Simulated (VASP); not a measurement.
# Ti3Sn (P6_3/mmc) in VASP: a series of runs

The runs below take Ti3Sn through single point, with r2SCAN.

Program: VASP 6.6.1. These are calculated values, not measurements. Logs are shortened: lines on timing, memory, paths and dates and some standing lists are left out, and cuts for length are marked.

**1. The cell of the first run**

Symmetry: P6_3/mmc, No. 194, hexagonal system. The conventional cell has a = 5.769 Å, b = 5.769 Å, c = 4.653 Å, α = 90.00°, β = 90.00°, γ = 120.00°. Within 3.8 Å of Ti (site symmetry mm2) lie 8 Ti at 2.85 to 2.92 Å and 4 Sn at 2.87 to 2.88 Å. Sn (site symmetry -6m2) has 12 Ti at 2.87 to 2.88 Å within 3.8 Å.

**2. Single point, r2SCAN (16.76 Å³/atom)**

POSCAR

```
Ti3Sn
1.0
    5.7687818959      0.0000000000      0.0000000000
   -2.8843909480      4.9959116707      0.0000000000
    0.0000000000      0.0000000000      4.6532349853
Ti Sn
6 2
Direct
    0.1647428369      0.3294856738      0.7500000000
    0.6705143262      0.8352571631      0.7500000000
    0.1647428369      0.8352571631      0.7500000000
    0.8352571631      0.6705143262      0.2500000000
    0.3294856738      0.1647428369      0.2500000000
    0.8352571631      0.1647428369      0.2500000000
    0.6666666667      0.3333333333      0.7500000000
    0.3333333333      0.6666666667      0.2500000000
```

INCAR.step1

```
  PREC = Accurate
  ENCUT = 520
  ISMEAR = 0
  SIGMA = 0.1
  LREAL = False
  LASPH = True
  NELM = 60
  NBANDS = 60
  GGA = PE
  ALGO = Normal
  EDIFF = 1E-4
  LWAVE = True
  LCHARG = False
```

INCAR.step2

```
  PREC = Accurate
  ENCUT = 520
  EDIFF = 1E-7
  ISMEAR = 0
  SIGMA = 0.1
  LREAL = False
  LASPH = True
  NELM = 60
  ALGO = Normal
  ISIF = 2
  LWAVE = False
  LCHARG = True
  METAGGA = R2SCAN
  LMIXTAU = True
  LELF = True
  LVHAR = True
  NBANDS = 60
  ISTART = 1
```

KPOINTS

```
regular mesh
0
Gamma
  6 6 8
```

Potentials or basis: VASP PAW PBE potentials, release 64 (Ti_sv, Sn_d).

Started as:

```bash
> cat potpaw_PBE.64/Ti_sv/POTCAR potpaw_PBE.64/Sn_d/POTCAR > POTCAR
> cp INCAR.step1 INCAR
> mpirun -np 1 vasp_std > vasp.out
> cp INCAR.step2 INCAR
> mpirun -np 1 vasp_std > vasp.out
```

OUTCAR:

```text
PREC = Accurate
   ENCUT = 520
   EDIFF = 1E-7
   ISMEAR = 0
   LREAL = False
   LASPH = True
   NELM = 60
   ISIF = 2
   METAGGA = R2SCAN
   ISTART = 1

 ion  position               nearest neighbor table
   1  0.165  0.329  0.750-   6 2.85   6 2.85   5 2.85   5 2.85   2 2.85   3 2.85   8 2.87   8 2.87
                             7 2.88   7 2.88   2 2.92   3 2.92
   2  0.671  0.835  0.750-   6 2.85   6 2.85   4 2.85   4 2.85   1 2.85   3 2.85   8 2.87   8 2.87
                             7 2.88   7 2.88   1 2.92   3 2.92
   3  0.165  0.835  0.750-   5 2.85   5 2.85   4 2.85   4 2.85   1 2.85   2 2.85   8 2.87   8 2.87
                             7 2.88   7 2.88   1 2.92   2 2.92
   4  0.835  0.671  0.250-   3 2.85   3 2.85   2 2.85   2 2.85   5 2.85   6 2.85   7 2.87   7 2.87
                             8 2.88   8 2.88   5 2.92   6 2.92
   5  0.329  0.165  0.250-   3 2.85   3 2.85   1 2.85   1 2.85   4 2.85   6 2.85   7 2.87   7 2.87
                             8 2.88   8 2.88   4 2.92   6 2.92
   6  0.835  0.165  0.250-   2 2.85   2 2.85   1 2.85   1 2.85   4 2.85   5 2.85   7 2.87   7 2.87
                             8 2.88   8 2.88   4 2.92   5 2.92
   7  0.667  0.333  0.750-   6 2.87   6 2.87   4 2.87   4 2.87   5 2.87   5 2.87   2 2.88   1 2.88
                             3 2.88   3 2.88   2 2.88   1 2.88
   8  0.333  0.667  0.250-   3 2.87   3 2.87   1 2.87   1 2.87   2 2.87   2 2.87   5 2.88   4 2.88
                             6 2.88   6 2.88   5 2.88   4 2.88

  LATTYP: Found a hexagonal cell.
 ALAT       =     5.7687818959
 C/A-ratio  =     0.8066234899

  Lattice vectors:

 A1 = (   5.7687818959,   0.0000000000,   0.0000000000)
 A2 = (  -2.8843909480,   4.9959116707,   0.0000000000)
 A3 = (   0.0000000000,   0.0000000000,   4.6532349853)

Analysis of symmetry for initial positions (statically):
=====================================================================
 Subroutine PRICEL returns:
 Original cell was already a primitive cell.

 Routine SETGRP: Setting up the symmetry group for a
 hexagonal supercell.

 Subroutine GETGRP returns: Found 24 space group operations
 (whereof 12 operations were pure point group operations)
 out of a pool of 24 trial point group operations.

The static configuration has the point symmetry D_3d.
 The point group associated with its full space group is D_6h.

Analysis of symmetry for dynamics (positions and initial velocities):
=====================================================================
 Subroutine PRICEL returns:
 Original cell was already a primitive cell.

 Routine SETGRP: Setting up the symmetry group for a
 hexagonal supercell.

 Subroutine GETGRP returns: Found 24 space group operations
 (whereof 12 operations were pure point group operations)
 out of a pool of 24 trial point group operations.

The dynamic configuration has the point symmetry D_3d.
 The point group associated with its full space group is D_6h.

 Subroutine INISYM returns: Found 24 space group operations
 (whereof 12 operations are pure point group operations),
 and found     1 'primitive' translations

----------------------------------------------------------------------------------------

                                     Primitive cell

  volume of cell :     134.1077

  direct lattice vectors                    reciprocal lattice vectors
     5.768781896  0.000000000  0.000000000     0.173346821  0.100081834  0.000000000
    -2.884390948  4.995911671  0.000000000     0.000000000  0.200163667  0.000000000
     0.000000000  0.000000000  4.653234985     0.000000000  0.000000000  0.214904255

  length of vectors
     5.768781896  5.768781896  4.653234985     0.200163667  0.200163667  0.214904255

  position of ions in fractional coordinates (direct lattice)
     0.164742837  0.329485674  0.750000000
     0.670514326  0.835257163  0.750000000
     0.164742837  0.835257163  0.750000000
     0.835257163  0.670514326  0.250000000
     0.329485674  0.164742837  0.250000000
     0.835257163  0.164742837  0.250000000
     0.666666667  0.333333333  0.750000000
     0.333333333  0.666666667  0.250000000

  ion indices of the primitive-cell ions
   primitive index   ion index
                 1           1
                 2           2
                 3           3
                 4           4
                 5           5
                 6           6
                 7           7
                 8           8

----------------------------------------------------------------------------------------

 KPOINTS: regular mesh

Automatic generation of k-mesh.
 Grid dimensions read from file:
 generate k-points for:    6    6    8

 Generating k-lattice:

  Cartesian coordinates                     Fractional coordinates (reciprocal lattice)
     0.028891137  0.016680306  0.000000000     0.166666667  0.000000000  0.000000000
     0.000000000  0.033360611  0.000000000     0.000000000  0.166666667  0.000000000
     0.000000000  0.000000000  0.026863032     0.000000000  0.000000000  0.125000000

  Length of vectors
     0.033360611  0.033360611  0.026863032

  Shift w.r.t. Gamma in fractional coordinates (k-lattice)
     0.000000000  0.000000000  0.000000000

 Subroutine IBZKPT returns following result:
 ===========================================

 Found     35 irreducible k-points:

 Following reciprocal coordinates:
            Coordinates               Weight
  0.000000  0.000000  0.000000      1.000000
  0.166667  0.000000  0.000000      6.000000
  0.333333 -0.000000  0.000000      6.000000
  0.500000  0.000000  0.000000      3.000000
  0.166667  0.166667  0.000000      6.000000
  0.333333  0.166667  0.000000     12.000000
[... 16 lines left out ...]
  0.166667  0.000000  0.375000     12.000000
  0.333333 -0.000000  0.375000     12.000000
 [... further k-points ...]
   k-points           NKPTS =     35   k-points in BZ     NKDIM =     35   number of bands    NBANDS=     60
   number of dos      NEDOS =    301   number of ions     NIONS =      8
   total plane-waves  NPLWV =  82944
   dimension x,y,z NGX =    48 NGY =   48 NGZ =   36
   dimension x,y,z NGXF=    96 NGYF=   96 NGZF=   72
   ions per type =               6   2
   NGX,Y,Z   is equivalent  to a cutoff of  13.83, 13.83, 12.86 a.u.
   NGXF,Y,Z  is equivalent  to a cutoff of  27.67, 27.67, 25.72 a.u.
 SYSTEM =  unknown system
   PREC   = accura    normal or accurate (medium, high low for compatibility)
   ISTART =      1    job   : 0-new  1-cont  2-samecut
   ICHARG =      0    charge: 1-file 2-atom 10-const
   ISPIN  =      1    spin polarized calculation?
   LNONCOLLINEAR =      F non collinear calculations
   LSORBIT =      F    spin-orbit coupling
   LASPH  =      T    aspherical Exc in radial PAW
   ENCUT  =  520.0 eV  38.22 Ry    6.18 a.u.  10.73 10.73  8.65*2*pi/ulx,y,z
   NELM   =     60;   NELMIN=  2; NELMDL=  0     # of ELM steps
   EDIFF  = 0.1E-06   stopping-criterion for ELM
   LREAL  =      F    real-space projection
   EDIFFG = 0.1E-05   stopping-criterion for IOM
   NSW    =      0    number of steps for IOM
   IBRION =     -1    ionic relax: 0-MD 1-quasi-New 2-CG
   NFREE  =      0    steps in history (QN), initial steepest desc. (CG)
   ISIF   =      2    stress and relaxation
   ISYM   =      2    0-nonsym 1-usesym 2-fastsym
   POTIM  = 0.5000    time-step for ionic-motion
   TEBEG  =    0.0;   TEEND  =   0.0 temperature during run
   PSTRESS=    0.0 pullay stress
   NELECT =     100.0000    total number of electrons
   NUPDOWN=      -1.0000    fix difference up-down
   EMIN   =  10.00;   EMAX   =-10.00  energy-range for DOS
   EFERMI =   0.00;   METHOD = LEGACY
   ISMEAR =     0;   SIGMA  =   0.10  broadening in eV -4-tet -1-fermi 0-gaus
   EFERMI_NEDOS =   21; number of points for ismear=-14 and -15
   IALGO  =     38    algorithm
   IMIX   =      4    mixing-type and parameters
     AMIX     =   0.40;   BMIX     =  1.00
     AMIX_MAG =   1.60;   BMIX_MAG =  1.00
  volume/ion in A,a.u.               =      16.76       113.13
  Fermi-wavevector in a.u.,A,eV,Ry     =   1.484534  2.805363 29.985089  2.203842
  Thomas-Fermi vector in A             =   2.598059
   LORBIT       =      0    0 simple, 1 ext, 2 COOP (PROOUT), +10 PAW based schemes
   METAGGA = R2SCAN    functional components
   LHFCALC =     F    Hartree Fock is set to
   AEXX    =    0.0000 exact exchange contribution
   IVDW    =     0    specifies the selected vdW correction
   LEPSILON=     F    determine dielectric tensor
   LRPA    =     F    only Hartree local field effects (RPA)
 non-spin polarized calculation
 Gauss-broadening in eV      SIGMA  =   0.10
  energy-cutoff  :      520.00
  volume of cell :      134.11
 maximum number of plane-waves:      3641
 NGX is ok and might be reduce to    48
   NGX = 21   NGY = 21   NGZ = 17

 number of electron      99.9999997 magnetization

 Free energy of the ion-electron system (eV)
  ---------------------------------------------------
  ext. energy  EPLUGINS =         0.00000000
  ---------------------------------------------------
  free energy    TOTEN  =      -129.58570267 eV

  energy without entropy =     -129.54534124  energy(sigma->0) =     -129.56552196

 E-fermi :  10.3120     XC(G=0): -12.9724

 val. band max:       10.3076410734   @ k =   0.0000   0.0000   0.3750
 cond. band min:      10.3128531680   @ k =   0.3333   0.1667   0.2500
 fundamental gap:      0.0052120946
 Fermi energy:        10.3119788230

 k-point     1 :       0.0000    0.0000    0.0000
  band No.  band energies     occupation
      1     -48.7959      2.00000
      2     -48.6951      2.00000
      3     -48.6951      2.00000
      4     -48.6850      2.00000
      5     -48.6417      2.00000
      6     -48.6417      2.00000
[... 52 lines left out ...]
     59      12.5570      0.00000
     60      12.5595      0.00000

 k-point     2 :       0.1667    0.0000    0.0000
  band No.  band energies     occupation
      1     -48.7907      2.00000
      2     -48.7008      2.00000
      3     -48.6952      2.00000
      4     -48.6825      2.00000
      5     -48.6438      2.00000
      6     -48.6416      2.00000
[... 1383 lines left out ...]
      4     -48.6787      2.00000
      5     -48.6719      2.00000
      6     -48.6580      2.00000
[... 52 lines left out ...]
     59      12.2487      0.00000
     60      12.2646      0.00000

 [... further k-points ...]

------------------------ aborting loop because EDIFF is reached ----------------------------------------

  FORCE on cell =-STRESS in cart. coord.  units (eV):
  Direction    XX          YY          ZZ          XY          YZ          ZX
  --------------------------------------------------------------------------------------
  -------------------------------------------------------------------------------------
  Total        7.6219377      7.6219377      7.7040659     -0.0000000     -0.0000000      0.0000000
  in kB       91.0588417     91.0588417     92.0400227     -0.0000000     -0.0000000      0.0000000
  external PRESSURE =      91.3859020 kB  Pullay stress =       0.0000000 kB

 VOLUME and BASIS-vectors are now :
 -----------------------------------------------------------------------------
  energy-cutoff  :      520.00
  volume of cell :      134.11
      direct lattice vectors                 reciprocal lattice vectors
     5.768781896  0.000000000  0.000000000     0.173346821  0.100081834  0.000000000
    -2.884390948  4.995911671  0.000000000     0.000000000  0.200163667  0.000000000
     0.000000000  0.000000000  4.653234985     0.000000000  0.000000000  0.214904255

 POSITION                                       TOTAL-FORCE (eV/Angst)
 -----------------------------------------------------------------------------------
     -0.00000      1.64608      3.48993        -0.000000      0.008548     -0.000000
      1.45884      4.17287      3.48993        -0.007403     -0.004274      0.000000
     -1.45884      4.17287      3.48993         0.007403     -0.004274      0.000000
      2.88439      3.34983      1.16331         0.000000     -0.008548      0.000000
      1.42555      0.82304      1.16331         0.007403      0.004274     -0.000000
      4.34323      0.82304      1.16331        -0.007403      0.004274     -0.000000
      2.88439      1.66530      3.48993         0.000000     -0.000000      0.000000
     -0.00000      3.33061      1.16331         0.000000      0.000000      0.000000
 -----------------------------------------------------------------------------------
    total drift:                               -0.000001      0.000000     -0.000000

  FREE ENERGIE OF THE ION-ELECTRON SYSTEM (eV)
  ---------------------------------------------------
  free  energy   TOTEN  =      -129.5857026742 eV

  energy  without entropy=     -129.5453412442  energy(sigma->0) =     -129.56552196
```

Run time: 13 min. Hardware: 1 thread of Intel Xeon 6975P-C (Granite Rapids), shared host; peak memory 0.43 GiB.

What came out:

- Free energy: -129.5857 eV
- Pressure: 9.1 GPa
- Largest force: 0.009 eV/Å
- Band gap on the k mesh: zero (bands 50 and 51 overlap by 0.56 eV)

Forces in eV/Å, atoms in the order of the input:
```
Ti   0.000  0.009  0.000
Ti  -0.007 -0.004  0.000
Ti   0.007 -0.004  0.000
Ti   0.000 -0.009  0.000
Ti   0.007  0.004  0.000
Ti  -0.007  0.004  0.000
Sn   0.000  0.000  0.000
Sn   0.000  0.000  0.000
```

Caveat: the cell stands under pressure; the PAW data sets were made with another functional, which shifts forces and pressure a little; spin-orbit coupling is left out, which moves the levels of the heavy elements.

**3. Single point, r2SCAN**

This run uses another cell than the first one, of 17.83 Å³/atom.

POSCAR

```
Ti3Sn
1.0
    5.8904227824      0.0000000000      0.0000000000
   -2.9452113912      5.1012557686      0.0000000000
    0.0000000000      0.0000000000      4.7479095399
Ti Sn
6 2
Direct
    0.1646115582      0.3292231164      0.7500000000
    0.6707768836      0.8353884418      0.7500000000
    0.1646115582      0.8353884418      0.7500000000
    0.8353884418      0.6707768836      0.2500000000
    0.3292231164      0.1646115582      0.2500000000
    0.8353884418      0.1646115582      0.2500000000
    0.6666666667      0.3333333333      0.7500000000
    0.3333333333      0.6666666667      0.2500000000
```

INCAR.step1

```
SYSTEM = Ti3Sn
PREC     = Accurate       ! precision mode
ENCUT    = 520            ! plane-wave cutoff, eV
ISMEAR   = 0              ! smearing method
SIGMA    = 0.1            ! smearing width, eV
LREAL    = .False.        ! projectors in reciprocal space
LASPH    = .True.         ! aspherical terms in the spheres
NELM     = 60             ! most SCF steps
NBANDS   = 60             ! bands
GGA      = PE             ! functional
ALGO     = Normal         ! electronic algorithm
EDIFF    = 1E-4           ! SCF threshold, eV
LWAVE    = .True.         ! write WAVECAR
LCHARG   = .False.        ! write CHGCAR
```

INCAR.step2

```
SYSTEM = Ti3Sn
PREC     = Accurate       ! precision mode
ENCUT    = 520            ! plane-wave cutoff, eV
EDIFF    = 1E-6           ! SCF threshold, eV
ISMEAR   = 0              ! smearing method
SIGMA    = 0.1            ! smearing width, eV
LREAL    = .False.        ! projectors in reciprocal space
LASPH    = .True.         ! aspherical terms in the spheres
NELM     = 60             ! most SCF steps
ALGO     = Normal         ! electronic algorithm
ISIF     = 2              ! what is computed and relaxed
LWAVE    = .False.        ! write WAVECAR
LCHARG   = .False.        ! write CHGCAR
METAGGA  = R2SCAN         ! meta-GGA
LMIXTAU  = .True.       
NBANDS   = 60             ! bands
ISTART   = 1
```

KPOINTS

```
Automatic mesh
0
Gamma
  6 6 8
  0 0 0
```

Potentials or basis: VASP PAW PBE potentials, release 64 (Ti_sv, Sn_d).

Started as:

```bash
> cat potpaw_PBE.64/Ti_sv/POTCAR potpaw_PBE.64/Sn_d/POTCAR > POTCAR
> cp INCAR.step1 INCAR
> mpirun -np 1 vasp_std > vasp.out
> cp INCAR.step2 INCAR
> mpirun -np 1 vasp_std > vasp.out
```

It took 13 min on 1 thread of Intel Xeon Platinum 8488C (Sapphire Rapids), shared host; peak memory 0.44 GiB.

It converged, with:

| Item | Value |
| --- | --- |
| Free energy | -129.8321 eV |
| Pressure | 0.3 GPa |
| Largest force | 0.007 eV/Å |
| Band gap on the k mesh | zero (bands 50 and 51 overlap by 0.53 eV) |

Forces in eV/Å, atoms in the order of the input:
```
Ti   0.000  0.007  0.000
Ti  -0.006 -0.003  0.000
Ti   0.006 -0.003  0.000
Ti   0.000 -0.007  0.000
Ti   0.006  0.003  0.000
Ti  -0.006  0.003  0.000
Sn   0.000  0.000  0.000
Sn   0.000  0.000  0.000
```

Stress tensor (GPa, compression positive):
```
0.31 0.00 0.00
0.00 0.31 0.00
0.00 0.00 0.39
```

Levels at points of the mesh, in eV from the Fermi level:
```tsv
k point	band 47	band 48	band 49	band 50	band 51	band 52	band 53	band 54
(0.00, 0.00, 0.00)	-1.17	-1.04	-1.04	-0.66	0.45	0.45	0.48	0.52
(0.50, 0.00, 0.00)	-0.80	-0.67	-0.65	0.36	0.38	0.40	0.40	0.68
(0.00, 0.00, 0.50)	-1.22	-1.22	-0.49	-0.49	-0.17	-0.17	-0.17	-0.17
(0.50, 0.00, 0.50)	-0.58	-0.58	-0.33	-0.33	-0.02	-0.02	0.36	0.36
```

Caveat: the PAW data sets were made with another functional, which shifts forces and pressure a little; spin-orbit coupling is left out, which moves the levels of the heavy elements.
